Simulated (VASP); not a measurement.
# Ac (Fm-3m) in VASP: further runs

The runs below take Ac through single point, with r2SCAN.

All numbers are computed with VASP 6.6.1; they aren't measurements. Logs are shortened: lines on timing, memory, paths and dates and some standing lists are left out, and cuts for length are marked.

## (1) The cell of the first run

It takes space group Fm-3m (No. 225, cubic). The conventional cell has a = 5.311 Å, b = 5.311 Å, c = 5.311 Å, α = 90.00°, β = 90.00°, γ = 90.00°. Within 4.9 Å of Ac (site symmetry m-3m) lie 12 Ac at 3.76 Å.

## (2) Single point, r2SCAN

Input file POSCAR:

```
Ac
1.0
    0.0000000000      2.6555000000      2.6555000000
    2.6555000000      0.0000000000      2.6555000000
    2.6555000000      2.6555000000      0.0000000000
Ac
1
Direct
    0.0000000000      0.0000000000      0.0000000000
```

Input file INCAR.step1:

```
PREC = Accurate ; ENCUT = 800
ISMEAR = -1 ; SIGMA = 0.1
LREAL = False ; LASPH = True
NELM = 200 ; NBANDS = 12
GGA = PE ; ALGO = Normal
EDIFF = 1E-5 ; LWAVE = True
LCHARG = False ; GGA_COMPAT = False
LMAXMIX = 6
```

Input file INCAR.step2:

```
PREC = Accurate ; ENCUT = 800
EDIFF = 1E-6 ; ISMEAR = -1
SIGMA = 0.1 ; LREAL = False
LASPH = True ; NELM = 200
ALGO = Normal ; ISIF = 2
LWAVE = False ; LCHARG = True
METAGGA = R2SCAN ; LMIXTAU = True
LELF = True ; LVHAR = True
NBANDS = 12 ; ISTART = 1
GGA_COMPAT = False ; LMAXMIX = 6
```

Input file KPOINTS:

```
Automatic mesh
0
Gamma
  6 6 6
```

Potentials or basis: VASP PAW PBE potentials, release 64 (Ac).

Launch:

```sh
$ cat potpaw_PBE.64/Ac/POTCAR > POTCAR
$ cp INCAR.step1 INCAR
$ mpirun -np 1 vasp_std > vasp.out
$ cp INCAR.step2 INCAR
$ mpirun -np 1 vasp_std > vasp.out
```

OUTCAR:

```text
PREC = Accurate
   ENCUT = 800
   EDIFF = 1E-6
   ISMEAR = -1
   LREAL = False
   LASPH = True
   NELM = 200
   ISIF = 2
   METAGGA = R2SCAN
   ISTART = 1

 ion  position               nearest neighbor table
   1  0.000  0.000  0.000-

  LATTYP: Found a face centered cubic cell.
 ALAT       =     5.3110000000

  Lattice vectors:

 A1 = (   0.0000000000,   2.6555000000,   2.6555000000)
 A2 = (   2.6555000000,   0.0000000000,   2.6555000000)
 A3 = (   2.6555000000,   2.6555000000,   0.0000000000)

Analysis of symmetry for initial positions (statically):
=====================================================================
 Subroutine PRICEL returns:
 Original cell was already a primitive cell.

 Routine SETGRP: Setting up the symmetry group for a
 face centered cubic supercell.

 Subroutine GETGRP returns: Found 48 space group operations
 (whereof 48 operations were pure point group operations)
 out of a pool of 48 trial point group operations.

The static configuration has the point symmetry O_h .

Analysis of symmetry for dynamics (positions and initial velocities):
=====================================================================
 Subroutine PRICEL returns:
 Original cell was already a primitive cell.

 Routine SETGRP: Setting up the symmetry group for a
 face centered cubic supercell.

 Subroutine GETGRP returns: Found 48 space group operations
 (whereof 48 operations were pure point group operations)
 out of a pool of 48 trial point group operations.

The dynamic configuration has the point symmetry O_h .

 Subroutine INISYM returns: Found 48 space group operations
 (whereof 48 operations are pure point group operations),
 and found     1 'primitive' translations

----------------------------------------------------------------------------------------

                                     Primitive cell

  volume of cell :      37.4515

  direct lattice vectors                    reciprocal lattice vectors
     0.000000000  2.655500000  2.655500000    -0.188288458  0.188288458  0.188288458
     2.655500000  0.000000000  2.655500000     0.188288458 -0.188288458  0.188288458
     2.655500000  2.655500000  0.000000000     0.188288458  0.188288458 -0.188288458

  length of vectors
     3.755444115  3.755444115  3.755444115     0.326125176  0.326125176  0.326125176

  position of ions in fractional coordinates (direct lattice)
     0.000000000  0.000000000  0.000000000

  ion indices of the primitive-cell ions
   primitive index   ion index
                 1           1

[... 69 lines left out ...]
   ISYM   =      2    0-nonsym 1-usesym 2-fastsym
   POTIM  = 0.5000    time-step for ionic-motion
   TEBEG  =    0.0;   TEEND  =   0.0 temperature during run
   PSTRESS=    0.0 pullay stress
   NELECT =      11.0000    total number of electrons
   NUPDOWN=      -1.0000    fix difference up-down
   EMIN   =  10.00;   EMAX   =-10.00  energy-range for DOS
   EFERMI =   0.00;   METHOD = LEGACY
   ISMEAR =    -1;   SIGMA  =   0.10  broadening in eV -4-tet -1-fermi 0-gaus
   EFERMI_NEDOS =   21; number of points for ismear=-14 and -15
   IALGO  =     38    algorithm
   IMIX   =      4    mixing-type and parameters
     AMIX     =   0.40;   BMIX     =  1.00
     AMIX_MAG =   1.60;   BMIX_MAG =  1.00
  volume/ion in A,a.u.               =      37.45       252.74
  Fermi-wavevector in a.u.,A,eV,Ry     =   1.088218  2.056435 16.112283  1.184219
  Thomas-Fermi vector in A             =   2.224395
   LORBIT       =      0    0 simple, 1 ext, 2 COOP (PROOUT), +10 PAW based schemes
   METAGGA = R2SCAN    functional components
   LHFCALC =     F    Hartree Fock is set to
   AEXX    =    0.0000 exact exchange contribution
   IVDW    =     0    specifies the selected vdW correction
   LEPSILON=     F    determine dielectric tensor
   LRPA    =     F    only Hartree local field effects (RPA)
 non-spin polarized calculation
  energy-cutoff  :      800.00
  volume of cell :       37.45
 maximum number of plane-waves:      1964
 NGX is ok and might be reduce to    36
   NGX = 17   NGY = 17   NGZ = 17

 number of electron      11.0000000 magnetization

 Free energy of the ion-electron system (eV)
  ---------------------------------------------------
  ext. energy  EPLUGINS =         0.00000000
  ---------------------------------------------------
  free energy    TOTEN  =       -68.48724985 eV

  energy without entropy =      -68.44092840  energy(sigma->0) =      -68.46408913

 E-fermi :   7.7029     XC(G=0): -10.9019

 val. band max:        7.6428951747   @ k =   0.3333   0.1667   0.0000
 cond. band min:       7.8437700273   @ k =   0.1667   0.1667   0.0000
 fundamental gap:      0.2008748526
 Fermi energy:         7.7028945595

 k-point     1 :       0.0000    0.0000    0.0000
  band No.  band energies     occupation
      1     -28.5783      2.00000
      2      -6.9120      2.00000
      3      -6.9120      2.00000
      4      -6.9120      2.00000
      5       3.3698      2.00000
      6       9.6834      0.00000
      7       9.6834      0.00000
      8       9.6834      0.00000
      9      10.3441      0.00000
     10      12.3131      0.00000
     11      12.3131      0.00000
     12      12.3131      0.00000
[... 211 lines left out ...]
 k-point    16 :      -0.3333    0.5000    0.1667
  band No.  band energies     occupation
      1     -28.2778      2.00000
      2      -8.7561      2.00000
      3      -8.1061      2.00000
      4      -7.7895      2.00000
      5       6.1870      2.00000
      6       7.1644      1.99087
      7      10.0465      0.00000
      8      10.6402      0.00000
      9      12.8227      0.00000
     10      12.9449      0.00000
     11      14.2390      0.00000
     12      14.3062      0.00000

------------------------ aborting loop because EDIFF is reached ----------------------------------------

  FORCE on cell =-STRESS in cart. coord.  units (eV):
  Direction    XX          YY          ZZ          XY          YZ          ZX
  --------------------------------------------------------------------------------------
  -------------------------------------------------------------------------------------
  Total        1.6621152      1.6621152      1.6621152      0.0000000     -0.0000000      0.0000000
  in kB       71.1054346     71.1054346     71.1054346      0.0000000     -0.0000000      0.0000000
  external PRESSURE =      71.1054346 kB  Pullay stress =       0.0000000 kB

 VOLUME and BASIS-vectors are now :
 -----------------------------------------------------------------------------
  energy-cutoff  :      800.00
  volume of cell :       37.45
      direct lattice vectors                 reciprocal lattice vectors
     0.000000000  2.655500000  2.655500000    -0.188288458  0.188288458  0.188288458
     2.655500000  0.000000000  2.655500000     0.188288458 -0.188288458  0.188288458
     2.655500000  2.655500000  0.000000000     0.188288458  0.188288458 -0.188288458

 POSITION                                       TOTAL-FORCE (eV/Angst)
 -----------------------------------------------------------------------------------
      0.00000      0.00000      0.00000         0.000000      0.000000      0.000000
 -----------------------------------------------------------------------------------
    total drift:                                0.000000      0.000000      0.000000

  FREE ENERGIE OF THE ION-ELECTRON SYSTEM (eV)
  ---------------------------------------------------
  free  energy   TOTEN  =       -68.4872498548 eV

  energy  without entropy=      -68.4409283968  energy(sigma->0) =      -68.46408913
```

Run time: 2.8 min. Hardware: 1 thread of Intel Xeon 8259CL, shared host; peak memory 0.24 GiB.

Results:

```
Free energy : -68.4872 eV
Pressure    : 7.1 GPa
```

Caveat: the PAW data sets were made with another functional, which shifts forces and pressure a little; spin-orbit coupling is left out, which moves the levels of the heavy elements.

## (3) Single point, r2SCAN

POSCAR is that of step 2.

Input file INCAR.step1:

```
SYSTEM = Ac
PREC = Accurate
ENCUT = 800
ISMEAR = -1
SIGMA = 0.1
LREAL = .FALSE.
LASPH = .TRUE.
NELM = 200
NBANDS = 12
GGA = PE
ALGO = Normal
EDIFF = 1E-5
LWAVE = .TRUE.
LCHARG = .FALSE.
GGA_COMPAT = .FALSE.
LMAXMIX = 6
```

Input file INCAR.step2:

```
SYSTEM = Ac
PREC = Accurate
ENCUT = 800
EDIFF = 1E-6
ISMEAR = -1
SIGMA = 0.1
LREAL = .FALSE.
LASPH = .TRUE.
NELM = 200
ALGO = Normal
ISIF = 2
LWAVE = .FALSE.
LCHARG = .TRUE.
METAGGA = R2SCAN
LMIXTAU = .TRUE.
LELF = .TRUE.
LVHAR = .TRUE.
NBANDS = 12
ISTART = 1
GGA_COMPAT = .FALSE.
LMAXMIX = 6
```

Input file KPOINTS:

```
regular mesh
0
G
  7 7 7
  0 0 0
```

Potentials or basis: VASP PAW PBE potentials, release 64 (Ac).

Launch:

```sh
$ cat potpaw_PBE.64/Ac/POTCAR > POTCAR
$ cp INCAR.step1 INCAR
$ mpirun -np 1 vasp_std > vasp.out
$ cp INCAR.step2 INCAR
$ mpirun -np 1 vasp_std > vasp.out
```

OUTCAR:

```text
SYSTEM = Ac
   PREC = Accurate
   ENCUT = 800
   EDIFF = 1E-6
   ISMEAR = -1
   LREAL = .FALSE.
   LASPH = .TRUE.
   NELM = 200
   ISIF = 2
   METAGGA = R2SCAN
   ISTART = 1

 ion  position               nearest neighbor table
   1  0.000  0.000  0.000-

  LATTYP: Found a face centered cubic cell.
 ALAT       =     5.3110000000

  Lattice vectors:

 A1 = (   0.0000000000,   2.6555000000,   2.6555000000)
 A2 = (   2.6555000000,   0.0000000000,   2.6555000000)
 A3 = (   2.6555000000,   2.6555000000,   0.0000000000)

Analysis of symmetry for initial positions (statically):
=====================================================================
 Subroutine PRICEL returns:
 Original cell was already a primitive cell.

 Routine SETGRP: Setting up the symmetry group for a
 face centered cubic supercell.

 Subroutine GETGRP returns: Found 48 space group operations
 (whereof 48 operations were pure point group operations)
 out of a pool of 48 trial point group operations.

The static configuration has the point symmetry O_h .

Analysis of symmetry for dynamics (positions and initial velocities):
=====================================================================
 Subroutine PRICEL returns:
 Original cell was already a primitive cell.

 Routine SETGRP: Setting up the symmetry group for a
 face centered cubic supercell.

 Subroutine GETGRP returns: Found 48 space group operations
 (whereof 48 operations were pure point group operations)
 out of a pool of 48 trial point group operations.

The dynamic configuration has the point symmetry O_h .

 Subroutine INISYM returns: Found 48 space group operations
 (whereof 48 operations are pure point group operations),
 and found     1 'primitive' translations

----------------------------------------------------------------------------------------

                                     Primitive cell

  volume of cell :      37.4515

  direct lattice vectors                    reciprocal lattice vectors
     0.000000000  2.655500000  2.655500000    -0.188288458  0.188288458  0.188288458
     2.655500000  0.000000000  2.655500000     0.188288458 -0.188288458  0.188288458
     2.655500000  2.655500000  0.000000000     0.188288458  0.188288458 -0.188288458

  length of vectors
     3.755444115  3.755444115  3.755444115     0.326125176  0.326125176  0.326125176

  position of ions in fractional coordinates (direct lattice)
     0.000000000  0.000000000  0.000000000

  ion indices of the primitive-cell ions
   primitive index   ion index
                 1           1

----------------------------------------------------------------------------------------

 KPOINTS: regular mesh

Automatic generation of k-mesh.
 Grid dimensions read from file:
 generate k-points for:    7    7    7

 Generating k-lattice:

  Cartesian coordinates                     Fractional coordinates (reciprocal lattice)
    -0.026898351  0.026898351  0.026898351     0.142857143  0.000000000  0.000000000
     0.026898351 -0.026898351  0.026898351     0.000000000  0.142857143  0.000000000
     0.026898351  0.026898351 -0.026898351     0.000000000  0.000000000  0.142857143

  Length of vectors
     0.046589311  0.046589311  0.046589311

  Shift w.r.t. Gamma in fractional coordinates (k-lattice)
     0.000000000  0.000000000  0.000000000

 Subroutine IBZKPT returns following result:
 ===========================================

 Found     20 irreducible k-points:

 Following reciprocal coordinates:
            Coordinates               Weight
  0.000000  0.000000  0.000000      1.000000
  0.142857  0.000000  0.000000      8.000000
  0.285714  0.000000  0.000000      8.000000
  0.428571  0.000000  0.000000      8.000000
  0.142857  0.142857  0.000000      6.000000
  0.285714  0.142857  0.000000     24.000000
[... 12 lines left out ...]
 -0.428571  0.428571  0.142857     24.000000
 -0.285714  0.428571  0.142857     24.000000
   k-points           NKPTS =     20   k-points in BZ     NKDIM =     20   number of bands    NBANDS=     12
   number of dos      NEDOS =    301   number of ions     NIONS =      1
   total plane-waves  NPLWV =  46656
   dimension x,y,z NGX =    36 NGY =   36 NGZ =   36
   dimension x,y,z NGXF=    72 NGYF=   72 NGZF=   72
   ions per type =               1
   NGX,Y,Z   is equivalent  to a cutoff of  15.94, 15.94, 15.94 a.u.
   NGXF,Y,Z  is equivalent  to a cutoff of  31.87, 31.87, 31.87 a.u.
 SYSTEM =  Ac
   PREC   = accura    normal or accurate (medium, high low for compatibility)
   ISTART =      1    job   : 0-new  1-cont  2-samecut
   ICHARG =      0    charge: 1-file 2-atom 10-const
   ISPIN  =      1    spin polarized calculation?
   LNONCOLLINEAR =      F non collinear calculations
   LSORBIT =      F    spin-orbit coupling
   LASPH  =      T    aspherical Exc in radial PAW
   ENCUT  =  800.0 eV  58.80 Ry    7.67 a.u.   8.66  8.66  8.66*2*pi/ulx,y,z
   NELM   =    200;   NELMIN=  2; NELMDL=  0     # of ELM steps
   EDIFF  = 0.1E-05   stopping-criterion for ELM
   LREAL  =      F    real-space projection
   EDIFFG = 0.1E-04   stopping-criterion for IOM
   NSW    =      0    number of steps for IOM
   IBRION =     -1    ionic relax: 0-MD 1-quasi-New 2-CG
   NFREE  =      0    steps in history (QN), initial steepest desc. (CG)
   ISIF   =      2    stress and relaxation
   ISYM   =      2    0-nonsym 1-usesym 2-fastsym
   POTIM  = 0.5000    time-step for ionic-motion
   TEBEG  =    0.0;   TEEND  =   0.0 temperature during run
   PSTRESS=    0.0 pullay stress
   NELECT =      11.0000    total number of electrons
   NUPDOWN=      -1.0000    fix difference up-down
   EMIN   =  10.00;   EMAX   =-10.00  energy-range for DOS
   EFERMI =   0.00;   METHOD = LEGACY
   ISMEAR =    -1;   SIGMA  =   0.10  broadening in eV -4-tet -1-fermi 0-gaus
   EFERMI_NEDOS =   21; number of points for ismear=-14 and -15
   IALGO  =     38    algorithm
   IMIX   =      4    mixing-type and parameters
     AMIX     =   0.40;   BMIX     =  1.00
     AMIX_MAG =   1.60;   BMIX_MAG =  1.00
  volume/ion in A,a.u.               =      37.45       252.74
  Fermi-wavevector in a.u.,A,eV,Ry     =   1.088218  2.056435 16.112283  1.184219
  Thomas-Fermi vector in A             =   2.224395
   LORBIT       =      0    0 simple, 1 ext, 2 COOP (PROOUT), +10 PAW based schemes
   METAGGA = R2SCAN    functional components
   LHFCALC =     F    Hartree Fock is set to
   AEXX    =    0.0000 exact exchange contribution
   IVDW    =     0    specifies the selected vdW correction
   LEPSILON=     F    determine dielectric tensor
   LRPA    =     F    only Hartree local field effects (RPA)
 non-spin polarized calculation
  energy-cutoff  :      800.00
  volume of cell :       37.45
 maximum number of plane-waves:      1944
   NGX = 17   NGY = 17   NGZ = 17

 number of electron      11.0000000 magnetization

 Free energy of the ion-electron system (eV)
  ---------------------------------------------------
  ext. energy  EPLUGINS =         0.00000000
  ---------------------------------------------------
  free energy    TOTEN  =       -68.52488462 eV

  energy without entropy =      -68.48956131  energy(sigma->0) =      -68.50722296

 E-fermi :   7.7616     XC(G=0): -10.9089

 val. band max:        7.6909393307   @ k =   0.2857   0.1429   0.0000
 cond. band min:       7.8157966133   @ k =  -0.4286   0.2857   0.0000
 fundamental gap:      0.1248572826
 Fermi energy:         7.7615796857

 k-point     1 :       0.0000    0.0000    0.0000
  band No.  band energies     occupation
      1     -28.5953      2.00000
      2      -6.9263      2.00000
      3      -6.9263      2.00000
      4      -6.9263      2.00000
      5       3.3654      2.00000
      6       9.6788      0.00000
      7       9.6788      0.00000
      8       9.6788      0.00000
      9      10.3376      0.00000
     10      12.2991      0.00000
     11      12.2991      0.00000
     12      12.2991      0.00000
[... 271 lines left out ...]
 k-point    20 :      -0.2857    0.4286    0.1429
  band No.  band energies     occupation
      1     -28.3006      2.00000
      2      -8.5494      2.00000
      3      -8.4237      2.00000
      4      -7.6847      2.00000
      5       6.6097      1.99998
      6       7.9763      0.20911
      7       9.1315      0.00000
      8      10.2025      0.00000
      9      12.5497      0.00000
     10      12.6670      0.00000
     11      14.0927      0.00000
     12      14.2382      0.00000

------------------------ aborting loop because EDIFF is reached ----------------------------------------

  FORCE on cell =-STRESS in cart. coord.  units (eV):
  Direction    XX          YY          ZZ          XY          YZ          ZX
  --------------------------------------------------------------------------------------
  -------------------------------------------------------------------------------------
  Total        1.4200291      1.4200291      1.4200291      0.0000000      0.0000000     -0.0000000
  in kB       60.7489694     60.7489694     60.7489694      0.0000000      0.0000000     -0.0000000
  external PRESSURE =      60.7489694 kB  Pullay stress =       0.0000000 kB

 VOLUME and BASIS-vectors are now :
 -----------------------------------------------------------------------------
  energy-cutoff  :      800.00
  volume of cell :       37.45
      direct lattice vectors                 reciprocal lattice vectors
     0.000000000  2.655500000  2.655500000    -0.188288458  0.188288458  0.188288458
     2.655500000  0.000000000  2.655500000     0.188288458 -0.188288458  0.188288458
     2.655500000  2.655500000  0.000000000     0.188288458  0.188288458 -0.188288458

 POSITION                                       TOTAL-FORCE (eV/Angst)
 -----------------------------------------------------------------------------------
      0.00000      0.00000      0.00000         0.000000      0.000000     -0.000000
 -----------------------------------------------------------------------------------
    total drift:                                0.000000      0.000000     -0.000000

  FREE ENERGIE OF THE ION-ELECTRON SYSTEM (eV)
  ---------------------------------------------------
  free  energy   TOTEN  =       -68.5248846196 eV

  energy  without entropy=      -68.4895613071  energy(sigma->0) =      -68.50722296
```

It took 3 min on 1 thread of Intel Xeon 8259CL, shared host; peak memory 0.23 GiB.

What came out:

| Quantity | Value |
| --- | --- |
| Free energy | -68.5249 eV |
| Pressure | 6.1 GPa |

Caveat: the PAW data sets were made with another functional, which shifts forces and pressure a little; spin-orbit coupling is left out, which moves the levels of the heavy elements.
